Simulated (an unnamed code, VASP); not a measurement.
# SnS2 (Berndtite-2T): VASP beside the unnamed code, part 2 of 2

Wanted: the spread between two codes on one cell, functional and k mesh. The cell is taken from a series of runs on this material, whose earlier steps may have relaxed, scaled, displaced or heated it; both programs get it as it stands.

VASP 6.6.1 and the unnamed code.

So far: The structure; VASP: zone-centre phonons, PBE with D3(BJ).

In doubt: the program warns that the response may not be converged on this k-mesh, which bears on the force constants and all frequencies.

### 3. The unnamed code: zone-centre phonons, PBE with D3(BJ)

Level of this step: the unnamed code beside VASP: Kohn-Sham DFT, plane waves, PBE with D3(BJ) (unnamed code).

The unnamed code runs on its PAW soft_1 files.

The same cell, functional and mesh now go to the unnamed code, which takes its cutoff from its data sets.

input.yaml

```yaml
crystal:
  lattice:
    - [3.6526076134, 0.0, 0.0]
    - [-1.8263038067, 3.1632509833, 0.0]
    - [0.0, 0.0, 5.62619319]
  atoms:
    - { symbol: S, position: [0.3333333333, 0.6666666667, 0.2625350197] }
    - { symbol: S, position: [0.6666666667, 0.3333333333, 0.7374649803] }
    - { symbol: Sn, position: [0.0, 0.0, 0.0] }
kpoints:
  mp_grid: { grid: [12, 12, 8] }
hamiltonian:
  xc: pbe
  dispersion: d3bj
  pseudopotentials: { kind: paw, paw: { folder: soft_1 } }
scf:
  occupations: { method: fixed }
output:
  eigenvalues: true
phonons:
  method: dfpt
  dielectric: true
  rigid_motions: translations
```

Command:

```sh
dft run input.yaml --threads 4 --pin off --max-ram 10240MiB --backend cpu --events-out ev --progress --plain --runs-dir out
```

Numbers of over 12 decimals in the logs are rounded to 6 here.

The program printed:

```text
Engine: dft, x86_64-unknown-linux-gnu
Pseudopotentials: kind: paw
Pseudopotential: S, paw, valence charge 6, recommended cutoff 420 eV (normal), soft_1/S.paw
Pseudopotential: Sn, paw, valence charge 14, recommended cutoff 420 eV (normal), soft_1/Sn.paw
Functional definition: PBE
  parameter kappa = 0.804
  parameter beta = 0.066725
  exchange = pbe_x(kappa = kappa, mu = beta*pi^2/3)
  correlation = pbe_c(beta = beta)
Crystal: 3 atoms, lattice volume = 65.006 Å³
Basis set: ecut = 420 eV, 1255 PW (Γ), exchange–correlation on 50×50×80 points (8 copies of the dense FFT grid, shifted against one another)
Bands: 17, of which v1, the nominal top of the filled ones, is band 13 counted from 1 (12 counted from 0)
Symmetry: 12 space group operations
k-points: 320 of 1152 (irreducible under 2 space group operations, time reversal used)
Non-local potential: S, projectors of the file, l = 0: 2, l = 1: 2, l = 2: 1
Non-local potential: Sn, projectors of the file, l = 0: 2, l = 1: 2, l = 2: 2, l = 3: 1
PAW form: soft (Blöchl's): semilocal exchange-correlation on the pseudo side does not see the compensation charge
PAW one-centre angular grid: S, 110 points (default); XC on 64 Gauss nodes
PAW one-centre angular grid: Sn, 590 points (default); XC on 64 Gauss nodes
Initial density: superposition of atomic densities (chi_scale 0.1, normalization cell, long waves kept (reshape's long-wave potential 0.06 eV rms))
Initial wavefunctions: pseudopotential atomic-orbital guess
Functional: x = pbe(κ = 0.804, μ = 0.219515), c = pbe(β = 0.066725)
SCF iter   1: F=—  HF=-7830.667618 eV  |F-HF|=—  |Δ(HF+E_count)|=         —  Δρ=3.29e-2  dr2=8.11e-1  ethr=3.10e-3  ⟨swp⟩=5.0  Hψ=26838  notcnv=0  defer=595
preconditioner: auto → Resta (q_TF=auto, 2.342 Å⁻¹)  ε∞=3.1  [insulator: Δε(μ)=1.215 eV  Ē_g=16.221 eV  n_scr=22 (ndim 8)  ℏωp=23.5 eV  f_vac=0.000  ε∞_Penn≈3.1]
SCF iter   2: F=—  HF=-7830.488179 eV  |F-HF|=—  |Δ(HF+E_count)|=   1.79e-1  Δρ=1.72e-2  dr2=1.84e-1  ethr=3.10e-3  ⟨swp⟩=2.0  Hψ=8508  notcnv=0  defer=570
SCF iter   3: F=—  HF=-7830.464964 eV  |F-HF|=—  |Δ(HF+E_count)|=   2.32e-2  Δρ=3.19e-3  dr2=5.00e-3  ethr=7.09e-4  ⟨swp⟩=2.0  Hψ=7685  notcnv=0  defer=633
SCF iter   4: F=—  HF=-7830.467302 eV  |F-HF|=—  |Δ(HF+E_count)|=   2.34e-3  Δρ=8.12e-4  dr2=6.96e-4  ethr=1.92e-5  ⟨swp⟩=3.3  Hψ=11113  notcnv=0  defer=635
SCF iter   5: F=—  HF=-7830.467134 eV  |F-HF|=—  |Δ(HF+E_count)|=   1.68e-4  Δρ=2.51e-4  dr2=6.05e-5  ethr=2.68e-6  ⟨swp⟩=2.0  Hψ=10245  notcnv=0  defer=635
SCF iter   6: F=—  HF=-7830.467206 eV  |F-HF|=—  |Δ(HF+E_count)|=   7.15e-5  Δρ=1.37e-4  dr2=3.05e-5  ethr=2.33e-7  ⟨swp⟩=2.5  Hψ=8791  notcnv=0  defer=633
SCF iter   7: F=—  HF=-7830.467199 eV  |F-HF|=—  |Δ(HF+E_count)|=   7.16e-6  Δρ=4.38e-5  dr2=1.84e-6  ethr=1.17e-7  ⟨swp⟩=2.0  Hψ=6885  notcnv=0  defer=235
SCF iter   8: F=—  HF=-7830.467199 eV  |F-HF|=—  |Δ(HF+E_count)|=   2.24e-7  Δρ=6.20e-6  dr2=2.73e-8  ethr=7.09e-9  ⟨swp⟩=2.8  Hψ=9124  notcnv=0  defer=20
SCF iter   9: F=—  HF=-7830.467199 eV  |F-HF|=—  |Δ(HF+E_count)|=   7.89e-8  Δρ=1.79e-6  dr2=3.12e-9  ethr=1.05e-10  ⟨swp⟩=2.7  Hψ=10101  notcnv=0  defer=20
SCF iter  10: F=-7830.467199 eV  HF=-7830.467199 eV  |F-HF|=1.28e-10  |Δ(HF+E_count)|=   4.40e-9  Δρ=2.95e-7  dr2=7.71e-11  ethr=1.00e-12  ⟨swp⟩=9.8  Hψ=44048  notcnv=0
SCF 1 converged in 10 iterations: F = -7830.467199 eV  dr2 = 7.71e-11
  greatest PAW one-centre occupation: 0.993 electrons in one spin orbital (limit 2), on the Sn atom at site 2 (counted from 0), in its partial waves of l = 2
DFPT response loops at Γ: preconditioner auto → Resta (q_TF=auto, 2.342 Å⁻¹)  ε∞=7.4 (no band partly filled); β = 1.00, the filter's whole step (`scf.mixing.beta` (0.50) is not read by the response loops at its default; to damp them type it under 1.00, their step now; it binds the ground state too); Broyden in place of MSR1
── the response to a field inside a basis, on 12×12×8 k-points: an SCF that follows is theirs, and a resumed run solves both again ──
Bands: 14, of which v1, the nominal top of the filled ones, is band 13 counted from 1 (12 counted from 0)
k-points: 312 of 1152 (irreducible under 4 space group operations)
Initial density: handed on by an earlier stage of this run
Initial wavefunctions: pseudopotential atomic-orbital guess (no wavefunctions were taken with the density)
Eigensolver: Dense (312 Hₖ)
SCF iter   1: F=—  HF=-7830.458102 eV  |F-HF|=—  |Δ(HF+E_count)|=         —  Δρ=1.07e-4  dr2=1.27e-6  ethr=1.00e-1
preconditioner: auto → Resta (q_TF=auto, 2.342 Å⁻¹)  ε∞=4.0  [insulator: Δε(μ)=1.100 eV  Ē_g=13.464 eV  n_scr=22 (ndim 8)  ℏωp=23.5 eV  f_vac=0.013  ε∞_Penn≈4.0]
SCF iter   2: F=—  HF=-7830.458105 eV  |F-HF|=—  |Δ(HF+E_count)|=   3.40e-6  Δρ=5.72e-5  dr2=4.14e-7  ethr=4.89e-9
SCF iter   3: F=-7830.458106 eV  HF=-7830.458106 eV  |F-HF|=6.59e-9  |Δ(HF+E_count)|=   1.40e-6  Δρ=6.56e-6  dr2=1.70e-8  ethr=1.59e-9
SCF 1 converged in 3 iterations: F = -7830.458106 eV  dr2 = 1.70e-8
DFPT response loops at Γ: mixed as the last ones told, above
WARN: field response: ε∞ stands inside a basis, on 12×12×8 points; the force constants stand on the 12×12×8 k-mesh, whose period is 13.54 times the interband length at k = (0.0000, 0.0000, 0.0000), direct gap 1.587 eV, under 14: take them and everything formed from them as unconverged, and compare with a denser kpoints.mp_grid
SCF converged after 10 iterations
Free energy (F): -7830.467199 eV
Harris-Foulkes:  -7830.467199 eV  (|F-HF|=1.28e-10)
Internal energy: -7830.467199 eV  (E = F + TS)
E sigma→0 (E₀):  -7830.467199 eV
Fermi energy:    7.446187 eV
--- Per-component energies (eV) ---
  E_band       = -102.544600
  E_kinetic    = 380.042418
  E_local      = -1616.619511  (includes V_loc(G=0)·N_el)
  E_nonlocal   = 214.602092
  E_hartree    = 755.372617
  E_xc         = -302.856557
  E_vxc        = -244.824988  (∫ρ·V_xc dr)
  E_paw        = -5589.138482  (= ΣΔE_a)
  E_vpaw       = -346.490207  (= ΣTr[D̂ρ^β])
  E_aug_tail   = 0.000294  (compensation charges beyond the density's cutoff)
  E_ewald      = -1670.840435
  E_disp       = -1.029637  (pairwise vdW)
  E_smearing   = -0.000000  (= −TS)
  E_closure    = 0.000000  (closes the sum)
  Σ components = -7830.467199   (vs F -7830.467199, Δ=0.00e0)
--- Band table (eV; the first three rows and the last of 320) ---
  k-point 0: bands = [... 9 lower, 6.5333, 6.7146, 6.7146, 7.4375, 9.0242, 10.7751, 12.6375, 12.6375]
  k-point 1: bands = [... 9 lower, 6.4928, 6.7675, 6.7675, 7.0142, 9.3464, 10.7955, 12.5723, 12.5723]
  k-point 2: bands = [... 9 lower, 6.4328, 6.4328, 6.8578, 6.8578, 9.8623, 10.8420, 12.4231, 12.4231]
  k-point 319: bands = [... 9 lower, 3.5110, 4.2859, 6.7594, 6.8097, 10.0292, 12.4241, 12.9814, 13.8489]
--- Phonons (Γ-DFPT): 4 representative perturbations + reference, on 320 of 1152 k-points (Σ response iterations 12) ---
  k mesh reduced under 2 symmetry operations, with k and −k counted as one. Each operation leaves every solved perturbation unchanged. A smaller set is not considered because the run solves the response to a homogeneous field
  ASR residual: 3.761e-5 → 0.000e0 eV/Å²; symmetrization residual: 7.443e-6 eV/Å²
  pairwise dispersion correction: d3bj (s6 = 1.0, s8 = 0.7875, a1 = 0.4289, a2_bohr = 4.4407), with the weights of each atom's references fixed at the reference crystal's, and the forces and stress that the weights' published response gives there kept as a pressure on the atom's counted neighbours (hamiltonian.dispersion)
  ASR residual per site (eV/Å²): 3.27e-5 3.27e-5 3.76e-5
  Γ frequencies (cm⁻¹): 0.00 0.00 0.00 205.98 205.98 217.35 217.35 313.14 334.99
  ε∞ (high-frequency dielectric tensor):
        9.238092    -0.000000     0.000000
       -0.000000     9.238092    -0.000000
        0.000000    -0.000000     7.993707
  ε⁰ (static dielectric tensor: ions relaxed, cell fixed):
       19.815341    -0.000000    -0.000000
       -0.000000    19.815341    -0.000000
       -0.000000    -0.000000     8.782420
  ε⁰ − ε∞ (ionic part):
       10.577250    -0.000000    -0.000000
       -0.000000    10.577250    -0.000000
       -0.000000    -0.000000     0.788713
  softest optical mode at Γ: 205.98 cm⁻¹; the repairs (sum rule, projections) moved no ω² at Γ by more than (0.92 cm⁻¹)²
  Born effective charges Z* (e; rows j = field, columns β = displacement):
    site 0:
        -2.48405   -0.00000    0.00000
        -0.00000   -2.48405   -0.00000
         0.00000   -0.00000   -1.10317
    site 1:
        -2.48405    0.00000    0.00000
         0.00000   -2.48405   -0.00000
         0.00000   -0.00000   -1.10317
    site 2:
         4.96811   -0.00000   -0.00000
        -0.00000    4.96811    0.00000
        -0.00000    0.00000    2.20634
  Z* charge neutrality: 1.226e-3 e pre-enforcement
  solved inside a basis spanned on kpoints, on 12×12×8 k-points, its susceptibility summed on 18×18×10: ε∞ is read to err by 4.0e-2, Z* by 2.6e-2 e (field_mesh: kpoints solves on kpoints); Z* is corrected for what the basis lacks
  optical modes at Γ without the LO–TO term, one row a degenerate level:
      ω (cm⁻¹)  modes    IR ((D/Å)²/amu)
        205.98      2            27.3553
        217.35      2             0.0000
        313.14      1             0.0000
        334.99      1             2.6976
  optical modes at Γ + LO–TO along q̂ = [1.0000, 0.0000, 0.0000]:
      ω (cm⁻¹)  modes    IR ((D/Å)²/amu)
        205.98      1            13.6776
        217.35      2             0.0000
[...]
optical modes at Γ + LO–TO along q̂ = [0.0000, 1.0000, 0.0000]:
      ω (cm⁻¹)  modes    IR ((D/Å)²/amu)
[...]
217.35      2             0.0000
        301.67      1            13.6776
        313.14      1             0.0000
        334.99      1             2.6976
  optical modes at Γ + LO–TO along q̂ = [0.0000, 0.0000, 1.0000]:
      ω (cm⁻¹)  modes    IR ((D/Å)²/amu)
        205.98      2            27.3553
        217.35      2             0.0000
        313.14      1             0.0000
        351.13      1             2.6976
```

Wall time 4.9 min (4 threads of Intel Xeon at 2.50GHz (Skylake/Cascade Lake), shared host); peak memory 1.6 GiB.

### 4. Side by side

Known differences besides the potentials themselves: fixed occupations in the unnamed code, narrow Gaussian smearing in VASP; the cutoff is 420 eV in the unnamed code and 500 eV in VASP; the unnamed code takes the dispersion share of the force constants at frozen C6 weights, VASP differentiates the full forces; VASP uses finite displacements, the unnamed code perturbation theory. Total energies have different zeros and are not compared.

The two programs side by side:

```csv
quantity,unnamed code,VASP,difference
optical mode 1 to 2 (cm⁻¹),206.0,204.7,+0.64 %
optical mode 3 to 4 (cm⁻¹),217.3,216.3,+0.48 %
optical mode 5 (cm⁻¹),313.1,313.3,-0.07 %
optical mode 6 (cm⁻¹),335.0,335.4,-0.11 %
```

Modes are paired by rising frequency, not by their patterns, so a pair may set unlike modes beside each other; they are those without the splitting of longitudinal modes.

### 5. Summary of results

```json
{
 "r.m.s. difference of the optical zone-centre modes, each program's sorted by frequency (zone-centre phonons, PBE with D3(BJ))": "0.98 cm⁻¹",
 "difference in optical mode 1 to 2 (zone-centre phonons, PBE with D3(BJ))": "+0.6 %"
}
```

The r.m.s. difference of the optical zone-centre modes, each program's sorted by frequency is 0.98 cm⁻¹ (zone-centre phonons, PBE with D3(BJ)). Among the rows given in per cent, the largest difference of the zone-centre phonons, PBE with D3(BJ) pair is in optical mode 1 to 2, +0.6 %. How closely two codes agree says nothing of how well the functional describes the real material.

[Lines on the potential files, build, host, timing and source positions are cut from VASP's logs without a mark.]

[Logs are printed without paths, hosts, clocks, repeated set-up lines and the standing remarks that a program may print on its own settings, such as how far it seeks lower states.]

[Hosts, paths, dates, database ids (printed as entryN), source tags and the programs' standing remarks are cut or masked in the printed files.]

[VASP runs that did not converge can be left out without a line of their own.]
